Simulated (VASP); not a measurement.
# LiCl (a cell with a defect) in VASP: notebook, part 2 of 3

VASP 6.6.1. Earlier steps stand in the parts before.

## (3) Single point, PBE0, collinear spin

POSCAR reads:

```
LiCl
1.0
   -5.1502570200      5.1502570200      5.1502570200
    5.1502570200     -5.1502570200      5.1502570200
    5.1502570200      5.1502570200     -5.1502570200
Li Cl
16 16
Direct
    0.0000000000      0.0000000000      0.0000000000
    0.0000000000      0.2500000000      0.7500000000
    0.0000000000      0.5000000000      0.5000000000
    0.0000000000      0.7500000000      0.2500000000
    0.2500000000      0.0000000000      0.7500000000
    0.2500000000      0.2500000000      0.5000000000
    0.2500000000      0.5000000000      0.2500000000
    0.2500000000      0.7500000000      0.0000000000
    0.5000000000      0.0000000000      0.5000000000
    0.5000000000      0.2500000000      0.2500000000
    0.5000000000      0.5000000000      0.0000000000
    0.5000000000      0.7500000000      0.7500000000
    0.7500000000      0.0000000000      0.2500000000
    0.7500000000      0.2500000000      0.0000000000
    0.7500000000      0.5000000000      0.7500000000
    0.7500000000      0.7500000000      0.5000000000
    0.0000000000      0.0000000000      0.5000000000
    0.0000000000      0.2500000000      0.2500000000
    0.0000000000      0.5000000000      0.0000000000
    0.0000000000      0.7500000000      0.7500000000
    0.2852506680      0.0705013360      0.2852506680
    0.2500000000      0.2500000000      0.0000000000
    0.2500000000      0.5000000000      0.7500000000
    0.2500000000      0.7500000000      0.5000000000
    0.5000000000      0.0000000000      0.0000000000
    0.5000000000      0.2500000000      0.7500000000
    0.4647493320      0.4294986640      0.4647493320
    0.5000000000      0.7500000000      0.2500000000
    0.7500000000      0.0000000000      0.7500000000
    0.7500000000      0.2500000000      0.5000000000
    0.7500000000      0.5000000000      0.2500000000
    0.7500000000      0.7500000000      0.0000000000
```

INCAR.step1 reads:

```
SYSTEM = LiCl
  PREC = Accurate
  ENCUT = 520
  EDIFF = 1E-5
  ISMEAR = -1
  SIGMA = 0.01
  LREAL = Auto
  LASPH = .True.
  NELM = 150
  ALGO = Normal
  ISIF = 2
  LWAVE = .True.
  LCHARG = .False.
  ISPIN = 2
  MAGMOM = 0 0 0 0 0 0 0 0 0 0 0 0 0 0 0 0 0 0 0.01 0.01 0.43 0 0 0.01 0 0 0.43 0.01 0.01 0 0 0.01
  LORBIT = 11
  NUPDOWN = 1.0
  GGA = PE
  NELECT = 159.0
  NBANDS = 106
  LUSENCCL = .False.
```

INCAR.step2 reads:

```
SYSTEM = LiCl
  PREC = Accurate
  ENCUT = 520
  EDIFF = 1E-6
  ISMEAR = -1
  SIGMA = 0.01
  LREAL = Auto
  LASPH = .True.
  NELM = 150
  ALGO = Normal
  ISIF = 2
  LWAVE = .False.
  LCHARG = .False.
  ISPIN = 2
  MAGMOM = 0 0 0 0 0 0 0 0 0 0 0 0 0 0 0 0 0 0 0.01 0.01 0.43 0 0 0.01 0 0 0.43 0.01 0.01 0 0 0.01
  LORBIT = 11
  NUPDOWN = 1.0
  GGA = PE
  LHFCALC = .True.
  AEXX = 0.25
  PRECFOCK = Fast
  ISTART = 1
  NELECT = 159.0
  NBANDS = 106
  LUSENCCL = .False.
```

KPOINTS reads:

```
Automatic mesh
0
Gamma
  1 1 1
  0 0 0
```

Potentials or basis: VASP PAW PBE potentials, release 64 (Li_sv, Cl).

The run is started by

```bash
$ cat potpaw_PBE.64/Li_sv/POTCAR potpaw_PBE.64/Cl/POTCAR > POTCAR
$ cp INCAR.step1 INCAR
$ mpirun -np 1 vasp_gam > vasp.out
$ cp INCAR.step2 INCAR
$ mpirun -np 1 vasp_gam > vasp.out
```

OUTCAR:

```text
SYSTEM = LiCl
   PREC = Accurate
   ENCUT = 520
   EDIFF = 1E-6
   ISMEAR = -1
   LREAL = Auto
   LASPH = .True.
   NELM = 150
   ISIF = 2
   ISPIN = 2
   LORBIT = 11
   NUPDOWN = 1.0
   GGA = PE
   LHFCALC = .True.
   AEXX = 0.25
   PRECFOCK = Fast
   ISTART = 1
   NELECT = 159.0

 ion  position               nearest neighbor table
   1  0.000  0.000  0.000-  18 2.58  20 2.58  22 2.58  29 2.58  32 2.58  21 2.63
   2  0.000  0.250  0.750-  17 2.58  19 2.58  22 2.58  23 2.58  29 2.58  30 2.58
   3  0.000  0.500  0.500-  18 2.58  20 2.58  23 2.58  24 2.58  30 2.58  31 2.58
   4  0.000  0.750  0.250-  17 2.58  19 2.58  24 2.58  31 2.58  32 2.58
   5  0.250  0.000  0.750-  17 2.58  20 2.58  22 2.58  24 2.58  25 2.58  26 2.58
   6  0.250  0.250  0.500-  21 2.24  27 2.24  17 2.58  23 2.58  26 2.58  18 2.58
   7  0.250  0.500  0.250-  18 2.58  19 2.58  22 2.58  24 2.58  28 2.58  27 2.63
   8  0.250  0.750  0.000-  19 2.58  20 2.58  23 2.58  25 2.58  28 2.58
   9  0.500  0.000  0.500-  24 2.58  26 2.58  28 2.58  29 2.58  30 2.58  21 2.63
  10  0.500  0.250  0.250-  21 2.24  27 2.24  25 2.58  22 2.58  30 2.58  31 2.58
  11  0.500  0.500  0.000-  22 2.58  23 2.58  26 2.58  28 2.58  31 2.58  32 2.58
  12  0.500  0.750  0.750-  23 2.58  24 2.58  25 2.58  29 2.58  32 2.58
  13  0.750  0.000  0.250-  17 2.58  18 2.58  25 2.58  28 2.58  30 2.58  32 2.58
  14  0.750  0.250  0.000-  18 2.58  19 2.58  25 2.58  26 2.58  29 2.58  31 2.58
  15  0.750  0.500  0.750-  19 2.58  20 2.58  26 2.58  30 2.58  32 2.58  27 2.63
  16  0.750  0.750  0.500-  17 2.58  20 2.58  28 2.58  29 2.58  31 2.58
  17  0.000  0.000  0.500-   2 2.58   4 2.58   5 2.58   6 2.58  13 2.58  16 2.58
  18  0.000  0.250  0.250-   1 2.58   3 2.58   6 2.58   7 2.58  13 2.58  14 2.58
  19  0.000  0.500  0.000-   2 2.58   4 2.58   7 2.58   8 2.58  14 2.58  15 2.58
  20  0.000  0.750  0.750-   1 2.58   3 2.58   5 2.58   8 2.58  15 2.58  16 2.58
  21  0.285  0.071  0.285-   6 2.24  10 2.24  27 2.61   9 2.63   1 2.63
  22  0.250  0.250  0.000-   1 2.58   2 2.58   5 2.58   7 2.58  10 2.58  11 2.58
  23  0.250  0.500  0.750-   2 2.58   3 2.58   6 2.58   8 2.58  11 2.58  12 2.58
  24  0.250  0.750  0.500-   3 2.58   4 2.58   5 2.58   7 2.58   9 2.58  12 2.58
  25  0.500  0.000  0.000-   5 2.58   8 2.58  10 2.58  12 2.58  13 2.58  14 2.58
[... 362 lines left out ...]
      3     -47.3819      1.00000
      4     -47.3814      1.00000
      5     -47.2141      1.00000
      6     -47.2137      1.00000
[... 83 lines left out ...]
     90       9.5121      0.00000
     91       9.5669      0.00000
 [bands above 91 left out]

------------------------ aborting loop because EDIFF is reached ----------------------------------------

  FORCE on cell =-STRESS in cart. coord.  units (eV):
  Direction    XX          YY          ZZ          XY          YZ          ZX
  --------------------------------------------------------------------------------------
  -------------------------------------------------------------------------------------
  Total       -8.2132825     -9.7130633     -8.2132825      0.0000000      0.0000000     -2.3026613
  in kB      -24.0813396    -28.4786961    -24.0813396      0.0000000      0.0000000     -6.7514016
  external PRESSURE =     -25.5471251 kB  Pullay stress =       0.0000000 kB

 VOLUME and BASIS-vectors are now :
 -----------------------------------------------------------------------------
  energy-cutoff  :      520.00
  volume of cell :      546.45
      direct lattice vectors                 reciprocal lattice vectors
    -5.150257020  5.150257020  5.150257020     0.000000000  0.097082534  0.097082534
     5.150257020 -5.150257020  5.150257020     0.097082534  0.000000000  0.097082534
     5.150257020  5.150257020 -5.150257020     0.097082534  0.097082534  0.000000000

 POSITION                                       TOTAL-FORCE (eV/Angst)
 -----------------------------------------------------------------------------------
      0.00000      0.00000      0.00000         0.085797     -0.347333      0.085797
      5.15026      2.57513     -2.57513        -0.049904     -0.000000      0.049904
      5.15026      0.00000      0.00000        -0.066064      0.000000     -0.066064
      5.15026     -2.57513      2.57513         0.055754     -0.000000     -0.493003
      2.57513      5.15026     -2.57513         0.066064     -0.000000      0.066064
      2.57513      2.57513      0.00000         1.001599     -0.000000     -1.001599
[... 24 lines left out ...]
      0.00000      2.57513      5.15026         0.165923     -0.000000     -0.034513
      0.00000      0.00000      7.72539        -0.206771     -0.000000      0.206771
 -----------------------------------------------------------------------------------
    total drift:                               -0.000282     -0.000004     -0.000279

  FREE ENERGIE OF THE ION-ELECTRON SYSTEM (eV)
  ---------------------------------------------------
  free  energy   TOTEN  =      -143.9669433361 eV

  energy  without entropy=     -143.9669433361  energy(sigma->0) =     -143.96694334

 total charge

# of ion       s       p       d       tot
------------------------------------------
    1        2.003   0.032   0.000   2.035
    2        2.003   0.032   0.000   2.035
    3        2.003   0.032   0.000   2.035
    4        2.002   0.030   0.000   2.032
    5        2.003   0.032   0.000   2.035
    6        2.012   0.049   0.000   2.061
[... 24 lines left out ...]
   31        1.580   3.600   0.000   5.180
   32        1.581   3.591   0.000   5.172
--------------------------------------------------
tot         57.404  57.882   0.000 115.286

 magnetization (x)

# of ion       s       p       d       tot
------------------------------------------
    1       -0.000  -0.000   0.000  -0.000
    2       -0.000  -0.000   0.000  -0.000
    3       -0.000   0.000   0.000   0.000
    4       -0.000  -0.000   0.000  -0.000
    5       -0.000   0.000   0.000   0.000
    6       -0.000  -0.000   0.000  -0.001
[... 24 lines left out ...]
   31       -0.000   0.000   0.000   0.000
   32        0.000   0.019   0.000   0.019
--------------------------------------------------
tot          0.024   0.786   0.000   0.810
```

OUTCAR.step1:

```text
SYSTEM = LiCl
   PREC = Accurate
   ENCUT = 520
   EDIFF = 1E-5
   ISMEAR = -1
   LREAL = Auto
   LASPH = .True.
   NELM = 150
   ISIF = 2
   ISPIN = 2
[... 574 lines left out ...]
--------------------------------------------------
tot         57.533  57.649   0.000 115.182

 magnetization (x)

# of ion       s       p       d       tot
------------------------------------------
    1       -0.000  -0.000   0.000  -0.000
    2       -0.000   0.000   0.000   0.000
    3       -0.000   0.000   0.000   0.000
    4       -0.000   0.000   0.000   0.000
    5       -0.000   0.000   0.000   0.000
    6       -0.000   0.000   0.000  -0.000
[... 24 lines left out ...]
   31        0.000   0.013   0.000   0.013
   32        0.001   0.032   0.000   0.033
--------------------------------------------------
tot          0.022   0.768   0.000   0.790
```

OSZICAR.step1:

```text
N       E                     dE             d eps       ncg     rms          rms(c)
DAV:   1     0.189638077872E+04    0.18964E+04   -0.75756E+04   448   0.158E+03
DAV:   2     0.160502014424E+03   -0.17359E+04   -0.16368E+04   608   0.398E+02
DAV:   3    -0.939434884157E+02   -0.25445E+03   -0.25243E+03   568   0.140E+02
DAV:   4    -0.115046928745E+03   -0.21103E+02   -0.21013E+02   664   0.422E+01
DAV:   5    -0.118385809079E+03   -0.33389E+01   -0.33373E+01   736   0.114E+01    0.103E+01
DAV:   6    -0.117390051483E+03    0.99576E+00   -0.33968E+00   552   0.547E+00    0.718E+00
DAV:   7    -0.117591408909E+03   -0.20136E+00   -0.46501E+00   656   0.330E+00    0.538E+00
DAV:   8    -0.117386104630E+03    0.20530E+00   -0.64755E-01   582   0.167E+00    0.332E+00
DAV:   9    -0.117485598607E+03   -0.99494E-01   -0.78468E-01   528   0.127E+00    0.171E+00
DAV:  10    -0.117474250994E+03    0.11348E-01   -0.63472E-02   568   0.670E-01    0.122E+00
DAV:  11    -0.117457778567E+03    0.16472E-01   -0.77314E-02   544   0.418E-01    0.441E-01
DAV:  12    -0.117458297911E+03   -0.51934E-03   -0.83776E-03   536   0.204E-01    0.247E-01
DAV:  13    -0.117458358247E+03   -0.60335E-04   -0.27385E-03   648   0.109E-01    0.142E-01
DAV:  14    -0.117458626232E+03   -0.26799E-03   -0.63646E-04   560   0.851E-02    0.699E-02
DAV:  15    -0.117458768826E+03   -0.14259E-03   -0.10493E-03   552   0.736E-02    0.673E-02
DAV:  16    -0.117458757718E+03    0.11108E-04   -0.23358E-04   520   0.291E-02    0.284E-02
DAV:  17    -0.117458756003E+03    0.17153E-05   -0.38204E-05   488   0.174E-02
   1 F= -.11745876E+03 E0= -.11745852E+03  d E =-.475984E-03  mag=     1.0000
```

Run time: 6.6 min. Hardware: 1 × NVIDIA H100 80GB with 1 thread of AMD EPYC 7R13 (Zen 3), shared host; peak memory 1.6 GiB.

What came out:

* Free energy: -143.9669 eV
* Largest force: 1.416 eV/Å
* Net moment: 1.00 μB per cell
* Site moments: Li -0.00, +0.00 (each value once); Cl +0.00, +0.01, +0.02, +0.34 (each value once) μB
* Valence electrons inside the program's atomic spheres: Li 2.04, 2.03, 2.06 (each value once); Cl 5.18, 5.17, 5.10 (each value once)

Forces in eV/Å, atoms in the order of the input:
```
Li   0.086 -0.347  0.086
Li  -0.050  0.000  0.050
Li  -0.066  0.000 -0.066
Li   0.056  0.000 -0.493
Li   0.066  0.000  0.066
Li   1.002  0.000 -1.002
Li  -0.086 -0.347 -0.086
Li  -0.493  0.000  0.056
Li   0.086  0.347  0.086
Li  -1.002  0.000  1.002
Li  -0.066  0.000 -0.066
Li   0.493  0.000 -0.056
Li   0.066  0.000  0.066
Li   0.050  0.000 -0.050
Li  -0.086  0.347 -0.086
Li  -0.056  0.000  0.493
Cl  -0.166  0.000  0.035
Cl  -0.013 -0.064  0.013
Cl   0.251  0.000  0.251
Cl   0.207  0.000 -0.207
Cl  -0.746  0.000 -0.746
Cl   0.013 -0.064 -0.013
Cl  -0.035  0.000  0.166
Cl  -0.207  0.000  0.207
Cl   0.035  0.000 -0.166
Cl  -0.013  0.064  0.013
Cl   0.746  0.000  0.746
Cl   0.207  0.000 -0.207
Cl  -0.251  0.000 -0.251
Cl   0.013  0.064 -0.013
Cl   0.166  0.000 -0.035
Cl  -0.207  0.000  0.207
```

Caveat: the k points lie up to 0.86 Å⁻¹ apart, too coarse for converged energies, forces and pressures; the cell carries a net charge on a neutralising background, which shifts energy and pressure; the cell is charged against a uniform background, so pressure and absolute levels hang on convention; the cutoff is under 1.25 times the usual one of these potentials, so pressure, stress and relaxed cells hold a basis-set (Pulay) error; the PAW data sets were made with another functional, which shifts forces and pressure a little; the total moment is fixed, so each spin has its own Fermi level and the state may be an excited one.

(Part 2 of 3 ends here.)
